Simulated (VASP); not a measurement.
# CaH3Pd (Pm-3m) in VASP: further runs

Runs on CaH3Pd. Level: PBEsol. Tasks: relaxation of cell and atoms.

All numbers are computed with VASP 6.6.1; they aren't measurements. Logs are shortened: lines on timing, memory, paths and dates and some standing lists are left out, and cuts for length are marked.

### Step 1. The structure

It takes space group Pm-3m (No. 221, cubic). The conventional cell has a = 3.707 Å, b = 3.707 Å, c = 3.707 Å, α = 90.00°, β = 90.00°, γ = 90.00°. Ca (site symmetry m-3m) is surrounded by 12 H at 2.62 Å. Around H (site symmetry 4/mmm) lie 2 Pd at 1.85 Å. Pd (site symmetry m-3m) has 6 H at 1.85 Å as nearest neighbours.

The cell comes from a database or a generator and needn't be the stable form of this composition.

### Step 2. Relaxation of cell and atoms, PBEsol

INCAR reads:

```
ALGO     = Normal         # electronic algorithm
EDIFF    = 1E-7           # SCF threshold, eV
EDIFFG   = -0.01          # ionic threshold
ENCUT    = 600            # plane-wave cutoff, eV
GGA      = PS             # functional
IBRION   = 2              # ionic algorithm
ISIF     = 3              # what is computed and relaxed
ISMEAR   = -1             # smearing method
LASPH    = T              # aspherical terms in the spheres
LCHARG   = F              # write CHGCAR
LREAL    = F              # projectors in reciprocal space
LWAVE    = F              # write WAVECAR
NELM     = 100            # most SCF steps
NSW      = 80             # ionic steps
PREC     = Accurate       # precision mode
SIGMA    = 0.05           # smearing width, eV
```

KPOINTS reads:

```
k-points
0
Gamma
  7 7 7
```

POSCAR reads:

```
CaH3Pd
1.0
    3.7067160000      0.0000000000      0.0000000000
    0.0000000000      3.7067160000      0.0000000000
    0.0000000000      0.0000000000      3.7067160000
Ca H Pd
1 3 1
Direct
    0.5000000000      0.5000000000      0.5000000000
    0.5000000000      0.0000000000      0.0000000000
    0.0000000000      0.5000000000      0.0000000000
    0.0000000000      0.0000000000      0.5000000000
    0.0000000000      0.0000000000      0.0000000000
```

Potentials or basis: VASP PAW PBE potentials, release 64 (Ca_sv, H, Pd).

Started as:

```bash
$ cat potpaw_PBE.64/Ca_sv/POTCAR potpaw_PBE.64/H/POTCAR potpaw_PBE.64/Pd/POTCAR > POTCAR
$ mpirun -np 1 vasp_std > vasp.out
```

OUTCAR:

```text
EDIFF = 1E-7
   EDIFFG = -0.01
   ENCUT = 600
   GGA = PS
   IBRION = 2
   ISIF = 3
   ISMEAR = -1
   LASPH = T
   LREAL = F
   NELM = 100
   NSW = 80
   PREC = Accurate

 ion  position               nearest neighbor table
   1  0.500  0.500  0.500-   5 3.21   5 3.21   5 3.21   5 3.21   5 3.21   5 3.21   5 3.21   5 3.21

   2  0.500  0.000  0.000-   5 1.85   5 1.85
   3  0.000  0.500  0.000-   5 1.85   5 1.85
   4  0.000  0.000  0.500-   5 1.85   5 1.85
   5  0.000  0.000  0.000-   2 1.85   3 1.85   4 1.85   4 1.85   3 1.85   2 1.85   1 3.21   1 3.21
                             1 3.21   1 3.21   1 3.21   1 3.21   1 3.21   1 3.21

  LATTYP: Found a simple cubic cell.
 ALAT       =     3.7067160000

  Lattice vectors:

 A1 = (   3.7067160000,   0.0000000000,   0.0000000000)
 A2 = (   0.0000000000,   3.7067160000,   0.0000000000)
 A3 = (   0.0000000000,   0.0000000000,   3.7067160000)

Analysis of symmetry for initial positions (statically):
=====================================================================
 Subroutine PRICEL returns:
 Original cell was already a primitive cell.

 Routine SETGRP: Setting up the symmetry group for a
 simple cubic supercell.

 Subroutine GETGRP returns: Found 48 space group operations
 (whereof 48 operations were pure point group operations)
 out of a pool of 48 trial point group operations.

The static configuration has the point symmetry O_h .

Analysis of symmetry for dynamics (positions and initial velocities):
=====================================================================
 Subroutine PRICEL returns:
 Original cell was already a primitive cell.

 Routine SETGRP: Setting up the symmetry group for a
 simple cubic supercell.

 Subroutine GETGRP returns: Found 48 space group operations
 (whereof 48 operations were pure point group operations)
 out of a pool of 48 trial point group operations.

The dynamic configuration has the point symmetry O_h .

 Subroutine INISYM returns: Found 48 space group operations
 (whereof 48 operations are pure point group operations),
 and found     1 'primitive' translations

----------------------------------------------------------------------------------------

                                     Primitive cell

  volume of cell :      50.9293

  direct lattice vectors                    reciprocal lattice vectors
[... 82 lines left out ...]
   ISPIN  =      1    spin polarized calculation?
   LNONCOLLINEAR =      F non collinear calculations
   LSORBIT =      F    spin-orbit coupling
   LASPH  =      T    aspherical Exc in radial PAW
   ENCUT  =  600.0 eV  44.10 Ry    6.64 a.u.   7.40  7.40  7.40*2*pi/ulx,y,z
   NELM   =    100;   NELMIN=  2; NELMDL= -5     # of ELM steps
   EDIFF  = 0.1E-06   stopping-criterion for ELM
   LREAL  =      F    real-space projection
   EDIFFG = -.1E-01   stopping-criterion for IOM
   NSW    =     80    number of steps for IOM
   IBRION =      2    ionic relax: 0-MD 1-quasi-New 2-CG
   NFREE  =      1    steps in history (QN), initial steepest desc. (CG)
   ISIF   =      3    stress and relaxation
   ISYM   =      2    0-nonsym 1-usesym 2-fastsym
   POTIM  = 0.5000    time-step for ionic-motion
   TEBEG  =    0.0;   TEEND  =   0.0 temperature during run
   PSTRESS=    0.0 pullay stress
   NELECT =      23.0000    total number of electrons
   NUPDOWN=      -1.0000    fix difference up-down
   EMIN   =  10.00;   EMAX   =-10.00  energy-range for DOS
   EFERMI =   0.00;   METHOD = LEGACY
   ISMEAR =    -1;   SIGMA  =   0.05  broadening in eV -4-tet -1-fermi 0-gaus
   EFERMI_NEDOS =   21; number of points for ismear=-14 and -15
   IALGO  =     38    algorithm
   IMIX   =      4    mixing-type and parameters
     AMIX     =   0.40;   BMIX     =  1.00
     AMIX_MAG =   1.60;   BMIX_MAG =  1.00
  volume/ion in A,a.u.               =      10.19        68.74
  Fermi-wavevector in a.u.,A,eV,Ry     =   1.256015  2.373524 21.464190  1.577573
  Thomas-Fermi vector in A             =   2.389744
   LORBIT       =      0    0 simple, 1 ext, 2 COOP (PROOUT), +10 PAW based schemes
   GGA     = PS    functional components
   LHFCALC =     F    Hartree Fock is set to
   AEXX    =    0.0000 exact exchange contribution
   IVDW    =     0    specifies the selected vdW correction
   LEPSILON=     F    determine dielectric tensor
   LRPA    =     F    only Hartree local field effects (RPA)
 conjugate gradient relaxation of ions
 non-spin polarized calculation
  energy-cutoff  :      600.00
  volume of cell :       50.93
 maximum number of plane-waves:      1743
 NGX is ok and might be reduce to    30
   NGX = 15   NGY = 15   NGZ = 15

--------------------------------------- Ionic step        1  -------------------------------------------

 number of electron      23.0000005 magnetization

 Free energy of the ion-electron system (eV)
  ---------------------------------------------------
  ext. energy  EPLUGINS =         0.00000000
  ---------------------------------------------------
  free energy    TOTEN  =       -20.93580936 eV

  energy without entropy =      -20.92830603  energy(sigma->0) =      -20.93205770

------------------------ aborting loop because EDIFF is reached ----------------------------------------

  FORCE on cell =-STRESS in cart. coord.  units (eV):
  Direction    XX          YY          ZZ          XY          YZ          ZX
  --------------------------------------------------------------------------------------
  -------------------------------------------------------------------------------------
  Total       -0.7359802     -0.7359802     -0.7359802      0.0000000     -0.0000000     -0.0000000
  in kB      -23.1530790    -23.1530790    -23.1530790      0.0000000     -0.0000000     -0.0000000
  external PRESSURE =     -23.1530790 kB  Pullay stress =       0.0000000 kB
[... 65 lines left out ...]
--------------------------------------- Ionic step        3  -------------------------------------------

 number of electron      23.0000004 magnetization

 Free energy of the ion-electron system (eV)
  ---------------------------------------------------
  ext. energy  EPLUGINS =         0.00000000
  ---------------------------------------------------
  free energy    TOTEN  =       -20.94480073 eV

  energy without entropy =      -20.93730344  energy(sigma->0) =      -20.94105208

 E-fermi :   5.6489     XC(G=0): -10.8601

 val. band max:        5.6132702103   @ k =   0.2857   0.2857   0.0000
 cond. band min:       6.6277316488   @ k =   0.1429   0.1429   0.0000
 fundamental gap:      1.0144614385
 Fermi energy:         5.6489170866

 k-point     1 :       0.0000    0.0000    0.0000
  band No.  band energies     occupation
      1     -35.2349      2.00000
      2     -16.2871      2.00000
      3     -16.2871      2.00000
      4     -16.2871      2.00000
      5      -3.6044      2.00000
      6      -1.2659      2.00000
      7      -1.2659      2.00000
      8       2.5601      2.00000
      9       2.5601      2.00000
     10       2.5601      2.00000
     11       7.5120      0.00000
     12       7.5120      0.00000
     13      10.3158      0.00000
     14      10.3158      0.00000
[... 373 lines left out ...]
  FREE ENERGIE OF THE ION-ELECTRON SYSTEM (eV)
  ---------------------------------------------------
  free  energy   TOTEN  =       -20.9448007295 eV

  energy  without entropy=      -20.9373034380  energy(sigma->0) =      -20.94105208

 reached required accuracy - stopping structural energy minimisation
```

Wall time 29 s (1 thread of Intel Xeon 6975P-C (Granite Rapids), shared host); peak memory 0.18 GiB.

Results:

* Free energy: -20.9448 eV
* Relaxed volume: 9.94 Å³/atom
* Relaxed cell: a = 3.677 Å, b = 3.677 Å, c = 3.677 Å, α = 90.00°, β = 90.00°, γ = 90.00°
* Space group after relaxing (to 0.05 Å): Pm-3m (No. 221)
* Energy gained by relaxing: 1.8 meV/atom
* Ionic steps: 3
* Pressure after relaxing: 0.0 GPa
* Band gap on the k mesh: none (metal or under the smearing width)

Step by step:
| step | energy change (eV) | largest force (eV/Å) | pressure (GPa) | volume (Å³) |
| --- | --- | --- | --- | --- |
| 1 | 0.0000 | 0.0000 | -2.32 | 50.93 |
| 2 | -0.0089 | 0.0000 | -0.27 | 49.85 |
| 3 | -0.0090 | 0.0000 | -0.02 | 49.72 |

Final structure:
```
CELL_PARAMETERS angstrom
3.67715 0.00000 0.00000
0.00000 3.67715 0.00000
0.00000 0.00000 3.67715
ATOMIC_POSITIONS crystal
Ca 0.50000 0.50000 0.50000
H 0.50000 0.00000 0.00000
H 0.00000 0.50000 0.00000
H 0.00000 0.00000 0.50000
Pd 0.00000 0.00000 0.00000
```

Caveat: the PAW data sets were made with another functional, which shifts forces and pressure a little.

(Continued in part 2 of 3.)
